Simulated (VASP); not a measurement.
# Mg3GeAs (Pm-3m) in VASP: further runs

Mg3GeAs is run at these levels: PBEsol; tasks: single point, relaxation of cell and atoms.

Everything below comes from runs of VASP 6.6.1. Logs are shortened: lines on timing, memory, paths and dates and some standing lists are left out, and cuts for length are marked.

### Step 1. The cell of the first run

Symmetry: Pm-3m, No. 221, cubic system. Conventional cell: a = 4.919 Å, b = 4.919 Å, c = 4.919 Å, α = 90.00°, β = 90.00°, γ = 90.00°. Within 3.2 Å of Mg (site symmetry 4/mmm) lie 2 As at 2.46 Å. Ge (site symmetry m-3m) has 12 Mg at 3.48 Å and 8 As at 4.26 Å within 4.6 Å. Within 3.2 Å of As (site symmetry m-3m) lie 6 Mg at 2.46 Å.

### Step 2. Single point, PBEsol

Contents of INCAR:

```
PREC     = Accurate       # precision mode
ENCUT    = 600            # plane-wave cutoff, eV
EDIFF    = 1E-6           # SCF threshold, eV
ISMEAR   = 0              # smearing method
SIGMA    = 0.1            # smearing width, eV
LREAL    = False          # projectors in reciprocal space
LASPH    = True           # aspherical terms in the spheres
NELM     = 120            # most SCF steps
ALGO     = Normal         # electronic algorithm
ISIF     = 2              # what is computed and relaxed
LWAVE    = False          # write WAVECAR
LCHARG   = True           # write CHGCAR
GGA      = PS             # functional
LELF     = True           # ELF
LVHAR    = True         
NBANDS   = 20             # bands
GGA_COMPAT= False
```

Contents of KPOINTS:

```
Automatic mesh
0
Gamma
  4 4 4
```

Contents of POSCAR:

```
Mg3GeAs
1.0
    4.9186014604      0.0000000000      0.0000000000
    0.0000000000      4.9186014604      0.0000000000
    0.0000000000      0.0000000000      4.9186014604
Mg Ge As
3 1 1
Direct
    0.0000000000      0.5000000000      0.5000000000
    0.5000000000      0.0000000000      0.5000000000
    0.5000000000      0.5000000000      0.0000000000
    0.0000000000      0.0000000000      0.0000000000
    0.5000000000      0.5000000000      0.5000000000
```

Potentials or basis: VASP PAW PBE potentials, release 64 (Mg, Ge_d, As).

On the command line:

```bash
cat potpaw_PBE.64/Mg/POTCAR potpaw_PBE.64/Ge_d/POTCAR potpaw_PBE.64/As/POTCAR > POTCAR
mpirun -np 1 vasp_std > vasp.out
```

OUTCAR:

```text
PREC = Accurate
   ENCUT = 600
   EDIFF = 1E-6
   ISMEAR = 0
   LREAL = False
   LASPH = True
   NELM = 120
   ISIF = 2
   GGA = PS

 ion  position               nearest neighbor table
   1  0.000  0.500  0.500-   5 2.46   5 2.46   2 3.48   3 3.48   2 3.48   2 3.48   3 3.48   3 3.48
                             3 3.48   2 3.48
   2  0.500  0.000  0.500-   5 2.46   5 2.46   1 3.48   3 3.48   1 3.48   3 3.48   3 3.48   3 3.48
                             1 3.48   1 3.48
   3  0.500  0.500  0.000-   5 2.46   5 2.46   1 3.48   1 3.48   2 3.48   2 3.48   2 3.48   2 3.48
                             1 3.48   1 3.48
   4  0.000  0.000  0.000-
   5  0.500  0.500  0.500-   1 2.46   2 2.46   3 2.46   3 2.46   2 2.46   1 2.46

  LATTYP: Found a simple cubic cell.
 ALAT       =     4.9186014604

  Lattice vectors:

 A1 = (   4.9186014604,   0.0000000000,   0.0000000000)
 A2 = (   0.0000000000,   4.9186014604,   0.0000000000)
 A3 = (   0.0000000000,   0.0000000000,   4.9186014604)

Analysis of symmetry for initial positions (statically):
=====================================================================
 Subroutine PRICEL returns:
 Original cell was already a primitive cell.

 Routine SETGRP: Setting up the symmetry group for a
 simple cubic supercell.

 Subroutine GETGRP returns: Found 48 space group operations
 (whereof 48 operations were pure point group operations)
 out of a pool of 48 trial point group operations.

The static configuration has the point symmetry O_h .

Analysis of symmetry for dynamics (positions and initial velocities):
=====================================================================
 Subroutine PRICEL returns:
 Original cell was already a primitive cell.

 Routine SETGRP: Setting up the symmetry group for a
 simple cubic supercell.

 Subroutine GETGRP returns: Found 48 space group operations
 (whereof 48 operations were pure point group operations)
 out of a pool of 48 trial point group operations.

The dynamic configuration has the point symmetry O_h .

 Subroutine INISYM returns: Found 48 space group operations
 (whereof 48 operations are pure point group operations),
 and found     1 'primitive' translations

----------------------------------------------------------------------------------------

                                     Primitive cell

  volume of cell :     118.9940

  direct lattice vectors                    reciprocal lattice vectors
     4.918601460  0.000000000  0.000000000     0.203309825  0.000000000  0.000000000
     0.000000000  4.918601460  0.000000000     0.000000000  0.203309825  0.000000000
     0.000000000  0.000000000  4.918601460     0.000000000  0.000000000  0.203309825

  length of vectors
     4.918601460  4.918601460  4.918601460     0.203309825  0.203309825  0.203309825

  position of ions in fractional coordinates (direct lattice)
     0.000000000  0.500000000  0.500000000
     0.500000000  0.000000000  0.500000000
     0.500000000  0.500000000  0.000000000
     0.000000000  0.000000000  0.000000000
     0.500000000  0.500000000  0.500000000

  ion indices of the primitive-cell ions
   primitive index   ion index
                 1           1
                 2           2
                 3           3
                 4           4
                 5           5

----------------------------------------------------------------------------------------

 KPOINTS: Automatic mesh

Automatic generation of k-mesh.
 Grid dimensions read from file:
 generate k-points for:    4    4    4

 Generating k-lattice:

  Cartesian coordinates                     Fractional coordinates (reciprocal lattice)
     0.050827456  0.000000000  0.000000000     0.250000000  0.000000000  0.000000000
     0.000000000  0.050827456  0.000000000     0.000000000  0.250000000  0.000000000
     0.000000000  0.000000000  0.050827456     0.000000000  0.000000000  0.250000000

  Length of vectors
     0.050827456  0.050827456  0.050827456

  Shift w.r.t. Gamma in fractional coordinates (k-lattice)
     0.000000000  0.000000000  0.000000000

 Subroutine IBZKPT returns following result:
 ===========================================

 Found     10 irreducible k-points:

 Following reciprocal coordinates:
            Coordinates               Weight
  0.000000  0.000000  0.000000      1.000000
  0.250000  0.000000  0.000000      6.000000
  0.500000  0.000000  0.000000      3.000000
  0.250000  0.250000  0.000000     12.000000
  0.500000  0.250000  0.000000     12.000000
  0.500000  0.500000  0.000000      3.000000
  0.250000  0.250000  0.250000      8.000000
  0.500000  0.250000  0.250000     12.000000
  0.500000  0.500000  0.250000      6.000000
  0.500000  0.500000  0.500000      1.000000
   k-points           NKPTS =     10   k-points in BZ     NKDIM =     10   number of bands    NBANDS=     20
   number of dos      NEDOS =    301   number of ions     NIONS =      5
   total plane-waves  NPLWV =  64000
   dimension x,y,z NGX =    40 NGY =   40 NGZ =   40
   dimension x,y,z NGXF=    80 NGYF=   80 NGZF=   80
   ions per type =               3   1   1
   NGX,Y,Z   is equivalent  to a cutoff of  13.52, 13.52, 13.52 a.u.
   NGXF,Y,Z  is equivalent  to a cutoff of  27.04, 27.04, 27.04 a.u.
 SYSTEM =  unknown system
   PREC   = accura    normal or accurate (medium, high low for compatibility)
   ISTART =      0    job   : 0-new  1-cont  2-samecut
   ICHARG =      2    charge: 1-file 2-atom 10-const
   ISPIN  =      1    spin polarized calculation?
   LNONCOLLINEAR =      F non collinear calculations
   LSORBIT =      F    spin-orbit coupling
   LASPH  =      T    aspherical Exc in radial PAW
   ENCUT  =  600.0 eV  44.10 Ry    6.64 a.u.   9.82  9.82  9.82*2*pi/ulx,y,z
   NELM   =    120;   NELMIN=  2; NELMDL= -5     # of ELM steps
   EDIFF  = 0.1E-05   stopping-criterion for ELM
   LREAL  =      F    real-space projection
   EDIFFG = 0.1E-04   stopping-criterion for IOM
   NSW    =      0    number of steps for IOM
   IBRION =     -1    ionic relax: 0-MD 1-quasi-New 2-CG
   NFREE  =      0    steps in history (QN), initial steepest desc. (CG)
   ISIF   =      2    stress and relaxation
   ISYM   =      2    0-nonsym 1-usesym 2-fastsym
   POTIM  = 0.5000    time-step for ionic-motion
   TEBEG  =    0.0;   TEEND  =   0.0 temperature during run
   PSTRESS=    0.0 pullay stress
   NELECT =      25.0000    total number of electrons
   NUPDOWN=      -1.0000    fix difference up-down
   EMIN   =  10.00;   EMAX   =-10.00  energy-range for DOS
   EFERMI =   0.00;   METHOD = LEGACY
   ISMEAR =     0;   SIGMA  =   0.10  broadening in eV -4-tet -1-fermi 0-gaus
   EFERMI_NEDOS =   21; number of points for ismear=-14 and -15
   IALGO  =     38    algorithm
   IMIX   =      4    mixing-type and parameters
     AMIX     =   0.40;   BMIX     =  1.00
     AMIX_MAG =   1.60;   BMIX_MAG =  1.00
  volume/ion in A,a.u.               =      23.80       160.60
  Fermi-wavevector in a.u.,A,eV,Ry     =   0.973225  1.839128 12.886985  0.947167
  Thomas-Fermi vector in A             =   2.103587
   LORBIT       =      0    0 simple, 1 ext, 2 COOP (PROOUT), +10 PAW based schemes
   GGA     = PS    functional components
   LHFCALC =     F    Hartree Fock is set to
   AEXX    =    0.0000 exact exchange contribution
   IVDW    =     0    specifies the selected vdW correction
   LEPSILON=     F    determine dielectric tensor
   LRPA    =     F    only Hartree local field effects (RPA)
 non-spin polarized calculation
 Gauss-broadening in eV      SIGMA  =   0.10
  energy-cutoff  :      600.00
  volume of cell :      118.99
 maximum number of plane-waves:      4012
 NGX is ok and might be reduce to    40
   NGX = 19   NGY = 19   NGZ = 19

 number of electron      25.0000006 magnetization

 Free energy of the ion-electron system (eV)
  ---------------------------------------------------
  ext. energy  EPLUGINS =         0.00000000
  ---------------------------------------------------
  free energy    TOTEN  =       -14.78098425 eV

  energy without entropy =      -14.75892477  energy(sigma->0) =      -14.76995451

 E-fermi :   3.1030     XC(G=0):  -8.9088

 val. band max:        3.0376614525   @ k =   0.2500   0.2500   0.0000
 cond. band min:       3.1835484569   @ k =   0.2500   0.2500   0.0000
 fundamental gap:      0.1458870044
 Fermi energy:         3.1030480125

 k-point     1 :       0.0000    0.0000    0.0000
  band No.  band energies     occupation
      1     -20.8046      2.00000
      2     -20.8046      2.00000
      3     -20.8046      2.00000
      4     -20.8026      2.00000
      5     -20.8026      2.00000
      6      -8.9453      2.00000
[... 12 lines left out ...]
     19       7.5534      0.00000
     20       8.5777      0.00000

 k-point     2 :       0.2500    0.0000    0.0000
  band No.  band energies     occupation
      1     -20.8047      2.00000
      2     -20.8047      2.00000
      3     -20.8046      2.00000
      4     -20.8026      2.00000
      5     -20.8024      2.00000
      6      -8.8449      2.00000
[... 12 lines left out ...]
     19       7.0965      0.00000
     20       7.8377      0.00000

 k-point     3 :       0.5000    0.0000    0.0000
  band No.  band energies     occupation
      1     -20.8047      2.00000
      2     -20.8047      2.00000
      3     -20.8046      2.00000
      4     -20.8026      2.00000
      5     -20.8021      2.00000
      6      -8.7351      2.00000
[... 12 lines left out ...]
     19       7.7888      0.00000
     20       7.7943      0.00000

 k-point     4 :       0.2500    0.2500    0.0000
  band No.  band energies     occupation
      1     -20.8048      2.00000
      2     -20.8047      2.00000
      3     -20.8047      2.00000
      4     -20.8025      2.00000
      5     -20.8022      2.00000
      6      -8.7538      2.00000
[... 107 lines left out ...]
 k-point     9 :       0.5000    0.5000    0.2500
  band No.  band energies     occupation
      1     -20.8049      2.00000
      2     -20.8048      2.00000
      3     -20.8048      2.00000
      4     -20.8021      2.00000
      5     -20.8019      2.00000
      6      -8.4984      2.00000
[... 12 lines left out ...]
     19       9.3068      0.00000
     20       9.4640      0.00000

 k-point    10 :       0.5000    0.5000    0.5000
  band No.  band energies     occupation
      1     -20.8049      2.00000
      2     -20.8049      2.00000
      3     -20.8049      2.00000
      4     -20.8019      2.00000
      5     -20.8019      2.00000
      6      -8.4220      2.00000
[... 12 lines left out ...]
     19       8.6632      0.00000
     20       9.6905      0.00000

------------------------ aborting loop because EDIFF is reached ----------------------------------------

  FORCE on cell =-STRESS in cart. coord.  units (eV):
  Direction    XX          YY          ZZ          XY          YZ          ZX
  --------------------------------------------------------------------------------------
  -------------------------------------------------------------------------------------
  Total        0.0447316      0.0447316      0.0447316     -0.0000000     -0.0000000     -0.0000000
  in kB        0.6022821      0.6022821      0.6022821     -0.0000000     -0.0000000     -0.0000000
  external PRESSURE =       0.6022821 kB  Pullay stress =       0.0000000 kB

 VOLUME and BASIS-vectors are now :
 -----------------------------------------------------------------------------
  energy-cutoff  :      600.00
  volume of cell :      118.99
      direct lattice vectors                 reciprocal lattice vectors
     4.918601460  0.000000000  0.000000000     0.203309825  0.000000000  0.000000000
     0.000000000  4.918601460  0.000000000     0.000000000  0.203309825  0.000000000
     0.000000000  0.000000000  4.918601460     0.000000000  0.000000000  0.203309825

 POSITION                                       TOTAL-FORCE (eV/Angst)
 -----------------------------------------------------------------------------------
      0.00000      2.45930      2.45930         0.000000      0.000000      0.000000
      2.45930      0.00000      2.45930         0.000000      0.000000      0.000000
      2.45930      2.45930      0.00000         0.000000      0.000000      0.000000
      0.00000      0.00000      0.00000         0.000000      0.000000      0.000000
      2.45930      2.45930      2.45930         0.000000      0.000000      0.000000
 -----------------------------------------------------------------------------------
    total drift:                               -0.000000      0.000000      0.000000

  FREE ENERGIE OF THE ION-ELECTRON SYSTEM (eV)
  ---------------------------------------------------
  free  energy   TOTEN  =       -14.7809842464 eV

  energy  without entropy=      -14.7589247721  energy(sigma->0) =      -14.76995451
```

Wall time 30 s (1 thread of Intel Xeon 8481C, shared host); peak memory 0.26 GiB.

Results:

| Property | Result |
| --- | --- |
| Free energy | -14.7810 eV |
| Pressure | 0.1 GPa |
| Band gap on the k mesh | zero (an odd number of electrons rules out a gap without spin polarisation) |

Caveat: the PAW data sets were made with another functional, which shifts forces and pressure a little.

### Step 3. Relaxation of cell and atoms, PBEsol

This run uses another cell than the first one, of 18.18 Å³/atom.

Contents of INCAR:

```
SYSTEM = Mg3GeAs
ALGO = Normal
EDIFF = 1E-7
EDIFFG = -0.05
ENCUT = 600
GGA = PS
GGA_COMPAT = .False.
IBRION = 2
ISIF = 3
ISMEAR = 0
LASPH = .True.
LCHARG = .False.
LREAL = .False.
LWAVE = .False.
NELM = 120
NELMIN = 4
NSW = 80
PREC = Accurate
SIGMA = 0.1
```

Contents of KPOINTS:

```
k-points
0
Gamma
  4 4 4
  0 0 0
```

Changes to POSCAR since step 2:

```diff
@@ -2,5 +2,5 @@
 1.0
-    4.9186014604      0.0000000000      0.0000000000
-    0.0000000000      4.9186014604      0.0000000000
-    0.0000000000      0.0000000000      4.9186014604
+    4.4960766407      0.0000000000      0.0000000000
+    0.0000000000      4.4960766407      0.0000000000
+    0.0000000000      0.0000000000      4.4960766407
 Mg Ge As
```

Potentials or basis: VASP PAW PBE potentials, release 64 (Mg, Ge_d, As).

On the command line:

```bash
cat potpaw_PBE.64/Mg/POTCAR potpaw_PBE.64/Ge_d/POTCAR potpaw_PBE.64/As/POTCAR > POTCAR
mpirun -np 1 vasp_std > vasp.out
```

It took 70 s on 1 thread of Intel Xeon 8481C, shared host; peak memory 0.22 GiB.

The run converged. Its results:

* Free energy: -14.7791 eV
* Relaxed volume: 23.72 Å³/atom
* Relaxed cell: a = 4.913 Å, b = 4.913 Å, c = 4.913 Å, α = 90.00°, β = 90.00°, γ = 90.00°
* Space group after relaxing (to 0.1 Å): Pm-3m (No. 221)
* Energy gained by relaxing: 299.3 meV/atom
* Ionic steps: 3
* Pressure after relaxing: 0.2 GPa
* Band gap on the k mesh: zero (an odd number of electrons rules out a gap without spin polarisation)

Step by step:
```csv
step,energy change (eV),largest force (eV/Å),pressure (GPa),volume (Å³)
1,0.0000,0.0000,21.34,90.89
2,-1.4366,0.0000,-2.42,126.60
3,-1.4964,0.0000,0.21,118.58
```

Final structure:
```xyz
5
Lattice="4.9129 0.0000 0.0000 0.0000 4.9129 0.0000 0.0000 0.0000 4.9129" Properties=species:S:1:pos:R:3 pbc="T T T"
Mg    0.0000    2.4565    2.4565
Mg    2.4565    0.0000    2.4565
Mg    2.4565    2.4565    0.0000
Ge    0.0000    0.0000    0.0000
As    2.4565    2.4565    2.4565
```

Levels at points of the mesh, in eV from the Fermi level:
| k point | band 11 | band 12 | band 13 | band 14 | band 15 | band 16 |
| --- | --- | --- | --- | --- | --- | --- |
| (0.00, 0.00, 0.00) | 0.14 | 0.14 | 0.44 | 0.60 | 0.60 | 0.60 |
| (0.50, 0.00, 0.00) | -2.56 | -0.37 | -0.37 | 1.31 | 2.05 | 3.47 |
| (0.50, 0.50, 0.00) | -0.26 | -0.26 | 0.41 | 0.45 | 0.87 | 2.13 |
| (0.50, 0.50, 0.50) | -2.29 | -2.29 | -2.29 | 4.24 | 4.24 | 4.24 |

Caveat: the volume moved by over 15 % at a fixed basis, so the end points are rough; the PAW data sets were made with another functional, which shifts forces and pressure a little.

The gap in the log of VASP goes by the Fermi energy; the results here count the filled bands.